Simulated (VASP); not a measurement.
# YSi2Os2 (I4/mmm) in VASP: single point with r2SCAN

Aim: the single point of YSi2Os2 with r2SCAN.

Program: VASP 6.6.1. These are calculated values, not measurements. Logs are shortened: lines on timing, memory, paths and dates and some standing lists are left out, and cuts for length are marked.

## Step 1: The cell of the first run

The structure is tetragonal, space group I4/mmm (No. 139). Conventional cell: a = 4.249 Å, b = 4.249 Å, c = 9.803 Å, α = 90.00°, β = 90.00°, γ = 90.00°. Within 4.3 Å of Y (site symmetry 4/mmm) lie 8 Os at 3.24 Å and 10 Si at 3.28 to 3.59 Å and 4 Y at 4.25 Å. Within 3.3 Å of Si (site symmetry 4mm) lie 4 Os at 2.41 Å and 1 Si at 2.63 Å and 4 Y at 3.28 Å. Os (site symmetry -4m2) has 4 Si at 2.41 Å and 4 Os at 3.00 Å and 4 Y at 3.24 Å within 3.3 Å.

## Step 2: Single point, r2SCAN

Input file POSCAR:

```
YSi2Os2
1.0
   -2.1246415200      2.1246415200      4.9014617900
    2.1246415200     -2.1246415200      4.9014617900
    2.1246415200      2.1246415200     -4.9014617900
Y Si Os
1 2 2
Direct
    0.0000000000      0.0000000000      0.0000000000
    0.3658996913      0.3658996913      0.0000000000
    0.6341003087      0.6341003087      0.0000000000
    0.7500000000      0.2500000000      0.5000000000
    0.2500000000      0.7500000000      0.5000000000
```

Input file INCAR.step1:

```
PREC = Accurate
ENCUT = 520
ISMEAR = -1
SIGMA = 0.1
LREAL = F
LASPH = T
NELM = 60
NBANDS = 26
GGA = PE
ALGO = Normal
EDIFF = 1E-4
LWAVE = T
LCHARG = F
```

Input file INCAR.step2:

```
PREC = Accurate
ENCUT = 520
EDIFF = 1E-6
ISMEAR = -1
SIGMA = 0.1
LREAL = F
LASPH = T
NELM = 60
ALGO = Normal
ISIF = 2
LWAVE = F
LCHARG = F
METAGGA = R2SCAN
LMIXTAU = T
NBANDS = 26
ISTART = 1
```

Input file KPOINTS:

```
regular mesh
0
Gamma
  11 11 11
```

Potentials or basis: VASP PAW PBE potentials, release 64 (Y_sv, Si, Os).

On the command line:

```sh
$ cat potpaw_PBE.64/Y_sv/POTCAR potpaw_PBE.64/Si/POTCAR potpaw_PBE.64/Os/POTCAR > POTCAR
$ cp INCAR.step1 INCAR
$ mpirun -np 1 vasp_std > vasp.out
$ cp INCAR.step2 INCAR
$ mpirun -np 1 vasp_std > vasp.out
```

OUTCAR:

```text
PREC = Accurate
   ENCUT = 520
   EDIFF = 1E-6
   ISMEAR = -1
   LREAL = F
   LASPH = T
   NELM = 60
   ISIF = 2
   METAGGA = R2SCAN
   ISTART = 1

 ion  position               nearest neighbor table
   1  0.000  0.000  0.000-   4 3.24   5 3.24   4 3.24   5 3.24   4 3.24   5 3.24   4 3.24   5 3.24
                             3 3.28   2 3.28   3 3.28   2 3.28   3 3.28   2 3.28   3 3.28   2 3.28
   2  0.366  0.366  0.000-   4 2.41   5 2.41   5 2.41   4 2.41   3 2.63   1 3.28   1 3.28   1 3.28
                             1 3.28   1 3.59
   3  0.634  0.634  0.000-   5 2.41   4 2.41   4 2.41   5 2.41   2 2.63   1 3.28   1 3.28   1 3.28
                             1 3.28   1 3.59
   4  0.750  0.250  0.500-   2 2.41   3 2.41   2 2.41   3 2.41   5 3.00   5 3.00   5 3.00   5 3.00
                             1 3.24   1 3.24   1 3.24   1 3.24
   5  0.250  0.750  0.500-   2 2.41   3 2.41   2 2.41   3 2.41   4 3.00   4 3.00   4 3.00   4 3.00
                             1 3.24   1 3.24   1 3.24   1 3.24

  LATTYP: Found a body centered tetragonal cell.
 ALAT       =     4.2492830400
 C/A-ratio  =     2.3069594300

  Lattice vectors:

 A1 = (  -2.1246415200,   2.1246415200,   4.9014617900)
 A2 = (   2.1246415200,  -2.1246415200,   4.9014617900)
 A3 = (   2.1246415200,   2.1246415200,  -4.9014617900)

Analysis of symmetry for initial positions (statically):
=====================================================================
 Subroutine PRICEL returns:
 Original cell was already a primitive cell.

 Routine SETGRP: Setting up the symmetry group for a
 body centered tetragonal supercell.

 Subroutine GETGRP returns: Found 16 space group operations
 (whereof 16 operations were pure point group operations)
 out of a pool of 16 trial point group operations.

The static configuration has the point symmetry D_4h.

Analysis of symmetry for dynamics (positions and initial velocities):
=====================================================================
 Subroutine PRICEL returns:
 Original cell was already a primitive cell.

 Routine SETGRP: Setting up the symmetry group for a
 body centered tetragonal supercell.

 Subroutine GETGRP returns: Found 16 space group operations
 (whereof 16 operations were pure point group operations)
 out of a pool of 16 trial point group operations.

The dynamic configuration has the point symmetry D_4h.

 Subroutine INISYM returns: Found 16 space group operations
 (whereof 16 operations are pure point group operations),
 and found     1 'primitive' translations

[... 104 lines left out ...]
   IBRION =     -1    ionic relax: 0-MD 1-quasi-New 2-CG
   NFREE  =      0    steps in history (QN), initial steepest desc. (CG)
   ISIF   =      2    stress and relaxation
   ISYM   =      2    0-nonsym 1-usesym 2-fastsym
   POTIM  = 0.5000    time-step for ionic-motion
   TEBEG  =    0.0;   TEEND  =   0.0 temperature during run
   PSTRESS=    0.0 pullay stress
   NELECT =      35.0000    total number of electrons
   NUPDOWN=      -1.0000    fix difference up-down
   EMIN   =  10.00;   EMAX   =-10.00  energy-range for DOS
   EFERMI =   0.00;   METHOD = LEGACY
   ISMEAR =    -1;   SIGMA  =   0.10  broadening in eV -4-tet -1-fermi 0-gaus
   EFERMI_NEDOS =   21; number of points for ismear=-14 and -15
   IALGO  =     38    algorithm
   IMIX   =      4    mixing-type and parameters
     AMIX     =   0.40;   BMIX     =  1.00
     AMIX_MAG =   1.60;   BMIX_MAG =  1.00
  volume/ion in A,a.u.               =      17.70       119.45
  Fermi-wavevector in a.u.,A,eV,Ry     =   1.201651  2.270792 19.646355  1.443966
  Thomas-Fermi vector in A             =   2.337454
   LORBIT       =      0    0 simple, 1 ext, 2 COOP (PROOUT), +10 PAW based schemes
   METAGGA = R2SCAN    functional components
   LHFCALC =     F    Hartree Fock is set to
   AEXX    =    0.0000 exact exchange contribution
   IVDW    =     0    specifies the selected vdW correction
   LEPSILON=     F    determine dielectric tensor
   LRPA    =     F    only Hartree local field effects (RPA)
 non-spin polarized calculation
  energy-cutoff  :      520.00
  volume of cell :       88.50
 maximum number of plane-waves:      2402
 NGX is ok and might be reduce to    48
   NGX = 21   NGY = 21   NGZ = 21

 number of electron      35.0000001 magnetization

 Free energy of the ion-electron system (eV)
  ---------------------------------------------------
  ext. energy  EPLUGINS =         0.00000000
  ---------------------------------------------------
  free energy    TOTEN  =      -147.74942034 eV

  energy without entropy =     -147.66512110  energy(sigma->0) =     -147.70727072

 E-fermi :   6.7456     XC(G=0): -12.2942

 val. band max:        6.7415970763   @ k =  -0.2727  -0.2727   0.2727
 cond. band min:       6.7482947395   @ k =  -0.3636   0.2727  -0.0000
 fundamental gap:      0.0066976632
 Fermi energy:         6.7456291962

 k-point     1 :       0.0000    0.0000    0.0000
  band No.  band energies     occupation
      1     -37.4659      2.00000
      2     -16.8028      2.00000
      3     -16.8028      2.00000
      4     -16.7056      2.00000
      5      -4.6894      2.00000
      6      -1.3714      2.00000
[... 685 lines left out ...]
     25      11.8711      0.00000
     26      12.3557      0.00000

 [... further k-points ...]

------------------------ aborting loop because EDIFF is reached ----------------------------------------

  FORCE on cell =-STRESS in cart. coord.  units (eV):
  Direction    XX          YY          ZZ          XY          YZ          ZX
  --------------------------------------------------------------------------------------
  -------------------------------------------------------------------------------------
  Total       -4.8043373     -4.8043373     -4.5559160      0.0000000      0.0000000     -0.0000000
  in kB      -86.9735362    -86.9735362    -82.4763332      0.0000000      0.0000000     -0.0000000
  external PRESSURE =     -85.4744686 kB  Pullay stress =       0.0000000 kB

 VOLUME and BASIS-vectors are now :
 -----------------------------------------------------------------------------
  energy-cutoff  :      520.00
  volume of cell :       88.50
      direct lattice vectors                 reciprocal lattice vectors
    -2.124641520  2.124641520  4.901461790     0.000000000  0.235333818  0.102010384
     2.124641520 -2.124641520  4.901461790     0.235333818  0.000000000  0.102010384
     2.124641520  2.124641520 -4.901461790     0.235333818  0.235333818  0.000000000

 POSITION                                       TOTAL-FORCE (eV/Angst)
 -----------------------------------------------------------------------------------
      0.00000      0.00000      0.00000         0.000000      0.000000     -0.000000
      0.00000      0.00000      3.58689        -0.000000     -0.000000      0.051318
      0.00000      0.00000      6.21604         0.000000      0.000000     -0.051318
      0.00000      2.12464      2.45073         0.000000      0.000000     -0.000000
      2.12464      0.00000      2.45073         0.000000      0.000000     -0.000000
 -----------------------------------------------------------------------------------
    total drift:                                0.000000     -0.000000      0.000000

  FREE ENERGIE OF THE ION-ELECTRON SYSTEM (eV)
  ---------------------------------------------------
  free  energy   TOTEN  =      -147.7494203422 eV

  energy  without entropy=     -147.6651210981  energy(sigma->0) =     -147.70727072
```

OUTCAR.step1:

```text
PREC = Accurate
   ENCUT = 520
   ISMEAR = -1
   LREAL = F
   LASPH = T
[... 933 lines left out ...]
      0.00000      0.00000      3.58689         0.000000      0.000000      0.388372
      0.00000      0.00000      6.21604        -0.000000     -0.000000     -0.388372
      0.00000      2.12464      2.45073        -0.000000     -0.000000     -0.000000
      2.12464      0.00000      2.45073        -0.000000     -0.000000     -0.000000
 -----------------------------------------------------------------------------------
    total drift:                                0.000000     -0.000000      0.000000

  FREE ENERGIE OF THE ION-ELECTRON SYSTEM (eV)
  ---------------------------------------------------
  free  energy   TOTEN  =       -43.3256766225 eV

  energy  without entropy=      -43.2348566399  energy(sigma->0) =      -43.28026663
```

It took 23 min on 1 thread of AMD EPYC 9R45 (Zen 5), shared host; peak memory 0.58 GiB.

Results:

* Free energy: -147.7494 eV
* Pressure: -8.5 GPa
* Largest force: 0.051 eV/Å
* Band gap on the k mesh: zero (an odd number of electrons rules out a gap without spin polarisation)

Forces on the atoms (eV/Å):
```
Y    0.000  0.000  0.000
Si   0.000  0.000  0.051
Si   0.000  0.000 -0.051
Os   0.000  0.000  0.000
Os   0.000  0.000  0.000
```

Caveat: the cell stands under tension; the PAW data sets were made with another functional, which shifts forces and pressure a little; spin-orbit coupling is left out, which moves the levels of the heavy elements.
